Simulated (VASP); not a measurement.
# EuPd2 (Fd-3m) in VASP: further runs

Runs on EuPd2. Level: PBE. Tasks: single point.

Everything below comes from runs of VASP 6.6.1. Logs are shortened: lines on timing, memory, paths and dates and some standing lists are left out, and cuts for length are marked.

**1. Starting point**

The structure is cubic, space group Fd-3m (No. 227). The conventional cell has a = 7.771 Å, b = 7.771 Å, c = 7.771 Å, α = 90.00°, β = 90.00°, γ = 90.00°. Eu (site symmetry -43m) has 12 Pd at 3.22 Å and 4 Eu at 3.36 Å as nearest neighbours. Pd (site symmetry -3m) has 6 Pd at 2.75 Å as nearest neighbours.

The cell is a database's computed one.

**2. Single point, PBE, collinear spin, typed start**

INCAR

```
ALGO = Normal
EDIFF = 1E-7
ENCUT = 520
GGA = PE
ISIF = 2
ISMEAR = 0
ISPIN = 2
LASPH = True
LCHARG = False
LMAXMIX = 6
LORBIT = 11
LREAL = False
LWAVE = False
MAGMOM = 7 -7 0 0 0 0
NBANDS = 50
NELM = 150
PREC = Accurate
SIGMA = 0.1
```

KPOINTS

```
k-points
0
Gamma
  4 4 4
```

POSCAR

```
EuPd2
1.0
    0.0000000000      3.8854950000      3.8854950000
    3.8854950000      0.0000000000      3.8854950000
    3.8854950000      3.8854950000      0.0000000000
Eu Pd
2 4
Direct
    0.2500000000      0.2500000000      0.2500000000
    0.0000000000      0.0000000000      0.0000000000
    0.6250000000      0.6250000000      0.1250000000
    0.6250000000      0.1250000000      0.6250000000
    0.6250000000      0.6250000000      0.6250000000
    0.1250000000      0.6250000000      0.6250000000
```

Potentials or basis: VASP PAW PBE potentials, release 64 (Eu, Pd).

Run with:

```bash
$ cat potpaw_PBE.64/Eu/POTCAR potpaw_PBE.64/Pd/POTCAR > POTCAR
$ mpirun -np 1 vasp_std > vasp.out
```

OUTCAR:

```text
EDIFF = 1E-7
   ENCUT = 520
   GGA = PE
   ISIF = 2
   ISMEAR = 0
   ISPIN = 2
   LASPH = True
   LORBIT = 11
   LREAL = False
   NELM = 150
   PREC = Accurate

 ion  position               nearest neighbor table
   1  0.250  0.250  0.250-   3 3.22   4 3.22   6 3.22   4 3.22   5 3.22   6 3.22   3 3.22   5 3.22
                             6 3.22   3 3.22   4 3.22   5 3.22   2 3.36   2 3.36   2 3.36   2 3.36
   2  0.000  0.000  0.000-   3 3.22   4 3.22   5 3.22   3 3.22   5 3.22   6 3.22   4 3.22   5 3.22
                             6 3.22   3 3.22   4 3.22   6 3.22   1 3.36   1 3.36   1 3.36   1 3.36
   3  0.625  0.625  0.125-   5 2.75   4 2.75   5 2.75   6 2.75   4 2.75   6 2.75   1 3.22   2 3.22
                             2 3.22   1 3.22   2 3.22   1 3.22
   4  0.625  0.125  0.625-   5 2.75   3 2.75   3 2.75   5 2.75   6 2.75   6 2.75   1 3.22   1 3.22
                             2 3.22   1 3.22   2 3.22   2 3.22
   5  0.625  0.625  0.625-   3 2.75   4 2.75   6 2.75   3 2.75   4 2.75   6 2.75   2 3.22   1 3.22
                             2 3.22   1 3.22   2 3.22   1 3.22
   6  0.125  0.625  0.625-   5 2.75   3 2.75   4 2.75   3 2.75   4 2.75   5 2.75   1 3.22   2 3.22
                             1 3.22   2 3.22   1 3.22   2 3.22

  LATTYP: Found a face centered cubic cell.
 ALAT       =     7.7709900000

  Lattice vectors:

 A1 = (   0.0000000000,   3.8854950000,   3.8854950000)
 A2 = (   3.8854950000,   0.0000000000,   3.8854950000)
 A3 = (   3.8854950000,   3.8854950000,   0.0000000000)

Analysis of symmetry for initial positions (statically):
=====================================================================
 Subroutine PRICEL returns:
 Original cell was already a primitive cell.

 Routine SETGRP: Setting up the symmetry group for a
 face centered cubic supercell.

 Subroutine GETGRP returns: Found 48 space group operations
 (whereof 24 operations were pure point group operations)
 out of a pool of 48 trial point group operations.

The static configuration has the point symmetry T_d .
 The point group associated with its full space group is O_h .

Analysis of symmetry for dynamics (positions and initial velocities):
=====================================================================
 Subroutine PRICEL returns:
 Original cell was already a primitive cell.

 Routine SETGRP: Setting up the symmetry group for a
 face centered cubic supercell.

 Subroutine GETGRP returns: Found 48 space group operations
 (whereof 24 operations were pure point group operations)
 out of a pool of 48 trial point group operations.

The dynamic configuration has the point symmetry T_d .
 The point group associated with its full space group is O_h .

Analysis of structural, dynamic, and magnetic symmetry:
=====================================================================
 Subroutine PRICEL returns:
 Original cell was already a primitive cell.

 Routine SETGRP: Setting up the symmetry group for a
 face centered cubic supercell.

 Subroutine GETGRP returns: Found 48 space group operations
 (whereof 24 operations were pure point group operations)
 out of a pool of 48 trial point group operations.

The overall configuration has the point symmetry T_d .
 The point group associated with its full space group is O_h .

 Subroutine INISYM returns: Found 48 space group operations
 (whereof 24 operations are pure point group operations),
 and found     1 'primitive' translations

----------------------------------------------------------------------------------------

                                     Primitive cell

  volume of cell :     117.3192

  direct lattice vectors                    reciprocal lattice vectors
     0.000000000  3.885495000  3.885495000    -0.128683733  0.128683733  0.128683733
     3.885495000  0.000000000  3.885495000     0.128683733 -0.128683733  0.128683733
     3.885495000  3.885495000  0.000000000     0.128683733  0.128683733 -0.128683733

  length of vectors
     5.494919726  5.494919726  5.494919726     0.222886763  0.222886763  0.222886763

  position of ions in fractional coordinates (direct lattice)
     0.250000000  0.250000000  0.250000000
     0.000000000  0.000000000  0.000000000
     0.625000000  0.625000000  0.125000000
     0.625000000  0.125000000  0.625000000
[... 53 lines left out ...]
   ions per type =               2   4
   NGX,Y,Z   is equivalent  to a cutoff of  12.71, 12.71, 12.71 a.u.
   NGXF,Y,Z  is equivalent  to a cutoff of  25.41, 25.41, 25.41 a.u.
 SYSTEM =  unknown system
   PREC   = accura    normal or accurate (medium, high low for compatibility)
   ISTART =      0    job   : 0-new  1-cont  2-samecut
   ICHARG =      2    charge: 1-file 2-atom 10-const
   ISPIN  =      2    spin polarized calculation?
   LNONCOLLINEAR =      F non collinear calculations
   LSORBIT =      F    spin-orbit coupling
   LASPH  =      T    aspherical Exc in radial PAW
   ENCUT  =  520.0 eV  38.22 Ry    6.18 a.u.  10.22 10.22 10.22*2*pi/ulx,y,z
   NELM   =    150;   NELMIN=  2; NELMDL= -5     # of ELM steps
   EDIFF  = 0.1E-06   stopping-criterion for ELM
   LREAL  =      F    real-space projection
   EDIFFG = 0.1E-05   stopping-criterion for IOM
   NSW    =      0    number of steps for IOM
   IBRION =     -1    ionic relax: 0-MD 1-quasi-New 2-CG
   NFREE  =      0    steps in history (QN), initial steepest desc. (CG)
   ISIF   =      2    stress and relaxation
   ISYM   =      2    0-nonsym 1-usesym 2-fastsym
   POTIM  = 0.5000    time-step for ionic-motion
   TEBEG  =    0.0;   TEEND  =   0.0 temperature during run
   PSTRESS=    0.0 pullay stress
   NELECT =      74.0000    total number of electrons
   NUPDOWN=      -1.0000    fix difference up-down
   EMIN   =  10.00;   EMAX   =-10.00  energy-range for DOS
   EFERMI =   0.00;   METHOD = LEGACY
   ISMEAR =     0;   SIGMA  =   0.10  broadening in eV -4-tet -1-fermi 0-gaus
   EFERMI_NEDOS =   21; number of points for ismear=-14 and -15
   IALGO  =     38    algorithm
   IMIX   =      4    mixing-type and parameters
     AMIX     =   0.40;   BMIX     =  1.00
     AMIX_MAG =   1.60;   BMIX_MAG =  1.00
  volume/ion in A,a.u.               =      19.55       131.95
  Fermi-wavevector in a.u.,A,eV,Ry     =   1.403985  2.653146 26.819439  1.971173
  Thomas-Fermi vector in A             =   2.526592
   LORBIT       =     11    0 simple, 1 ext, 2 COOP (PROOUT), +10 PAW based schemes
   GGA     = PE    functional components
   LHFCALC =     F    Hartree Fock is set to
   AEXX    =    0.0000 exact exchange contribution
   IVDW    =     0    specifies the selected vdW correction
   LEPSILON=     F    determine dielectric tensor
   LRPA    =     F    only Hartree local field effects (RPA)
 spin polarized calculation
 Gauss-broadening in eV      SIGMA  =   0.10
  energy-cutoff  :      520.00
  volume of cell :      117.32
 maximum number of plane-waves:      3178
 NGX is ok and might be reduce to    42
   NGX = 21   NGY = 21   NGZ = 21

 number of electron      74.0000011 magnetization       0.0000000

 number of electron      74.0000011 magnetization      -0.0000000

 Free energy of the ion-electron system (eV)
  ---------------------------------------------------
  ext. energy  EPLUGINS =         0.00000000
  ---------------------------------------------------
  free energy    TOTEN  =       -48.07705327 eV

  energy without entropy =      -48.02709600  energy(sigma->0) =      -48.05207463

 E-fermi :   6.7487     XC(G=0): -11.8216

 val. band max:        6.7293858833   @ k =   0.0000   0.0000   0.0000
 cond. band min:       6.8631497158   @ k =   0.5000   0.2500   0.0000
 fundamental gap:      0.1337638325
 Fermi energy:         6.7486697715

 spin component 1

 k-point     1 :       0.0000    0.0000    0.0000
  band No.  band energies     occupation
      1     -34.4131      1.00000
      2     -31.3835      1.00000
      3     -13.2328      1.00000
      4     -13.2328      1.00000
      5     -13.2328      1.00000
      6     -11.0314      1.00000
[... 405 lines left out ...]
     48      11.2026      0.00000
     49      11.3112      0.00000
 Fermi energy:         6.7486697715

 spin component 2

 k-point     1 :       0.0000    0.0000    0.0000
  band No.  band energies     occupation
      1     -34.4131      1.00000
      2     -31.3835      1.00000
      3     -13.2328      1.00000
      4     -13.2328      1.00000
      5     -13.2328      1.00000
      6     -11.0314      1.00000
[... 405 lines left out ...]
     48      11.2026      0.00000
     49      11.3112      0.00000
 [bands above 49 left out]

------------------------ aborting loop because EDIFF is reached ----------------------------------------

  FORCE on cell =-STRESS in cart. coord.  units (eV):
  Direction    XX          YY          ZZ          XY          YZ          ZX
  --------------------------------------------------------------------------------------
  -------------------------------------------------------------------------------------
  Total        1.2239287      1.2239287      1.2239287     -0.0000000      0.0000000     -0.0000000
  in kB       16.7146639     16.7146639     16.7146639     -0.0000000      0.0000000     -0.0000000
  external PRESSURE =      16.7146639 kB  Pullay stress =       0.0000000 kB

 VOLUME and BASIS-vectors are now :
 -----------------------------------------------------------------------------
  energy-cutoff  :      520.00
  volume of cell :      117.32
      direct lattice vectors                 reciprocal lattice vectors
     0.000000000  3.885495000  3.885495000    -0.128683733  0.128683733  0.128683733
     3.885495000  0.000000000  3.885495000     0.128683733 -0.128683733  0.128683733
     3.885495000  3.885495000  0.000000000     0.128683733  0.128683733 -0.128683733

 POSITION                                       TOTAL-FORCE (eV/Angst)
 -----------------------------------------------------------------------------------
      1.94275      1.94275      1.94275        -0.000000     -0.000000     -0.000000
      0.00000      0.00000      0.00000         0.000000      0.000000      0.000000
      2.91412      2.91412      4.85687        -0.000000     -0.000000      0.000000
      2.91412      4.85687      2.91412        -0.000000     -0.000000      0.000000
      4.85687      4.85687      4.85687        -0.000000     -0.000000      0.000000
      4.85687      2.91412      2.91412        -0.000000     -0.000000      0.000000
 -----------------------------------------------------------------------------------
    total drift:                                0.000000      0.000000      0.000000

  FREE ENERGIE OF THE ION-ELECTRON SYSTEM (eV)
  ---------------------------------------------------
  free  energy   TOTEN  =       -48.0770532694 eV

  energy  without entropy=      -48.0270959971  energy(sigma->0) =      -48.05207463

 total charge

# of ion       s       p       d       f       tot
--------------------------------------------------
    1        2.063   5.729   0.395   6.577  14.765
    2        2.063   5.729   0.395   6.577  14.765
    3        0.553   0.403   8.507   0.000   9.464
    4        0.553   0.403   8.507   0.000   9.464
    5        0.553   0.403   8.507   0.000   9.464
    6        0.553   0.403   8.507   0.000   9.464
--------------------------------------------------
tot          6.338  13.072  34.819  13.154  67.384

 magnetization (x)

# of ion       s       p       d       f       tot
--------------------------------------------------
    1       -0.007  -0.107   0.065   6.533   6.484
    2        0.007   0.107  -0.065  -6.533  -6.484
    3        0.000   0.000   0.000   0.000   0.000
    4        0.000   0.000   0.000   0.000   0.000
    5        0.000   0.000   0.000   0.000   0.000
    6        0.000   0.000   0.000   0.000   0.000
--------------------------------------------------
tot          0.000   0.000  -0.000   0.000  -0.000
```

It took 6.5 min on 1 thread of Intel Xeon 6975P-C (Granite Rapids), shared host; peak memory 0.36 GiB.

What came out:

| Quantity | Value |
| --- | --- |
| Free energy | -48.0771 eV |
| Pressure | 1.7 GPa |
| Band gap on the k mesh | none (metal or under the smearing width) |
| Net moment | 0.00 μB per cell |
| Site moments | Eu +6.48, -6.48; Pd +0.00 μB |
| Valence electrons inside the program's atomic spheres | Eu 14.77; Pd 9.46 |

Caveat: spin-orbit coupling is left out, which moves the levels of the heavy elements; without U or exact exchange the f levels are misplaced, which can shift volumes. The state reached can hang on the start; a lower one may exist.

[end of part 1 of 2]
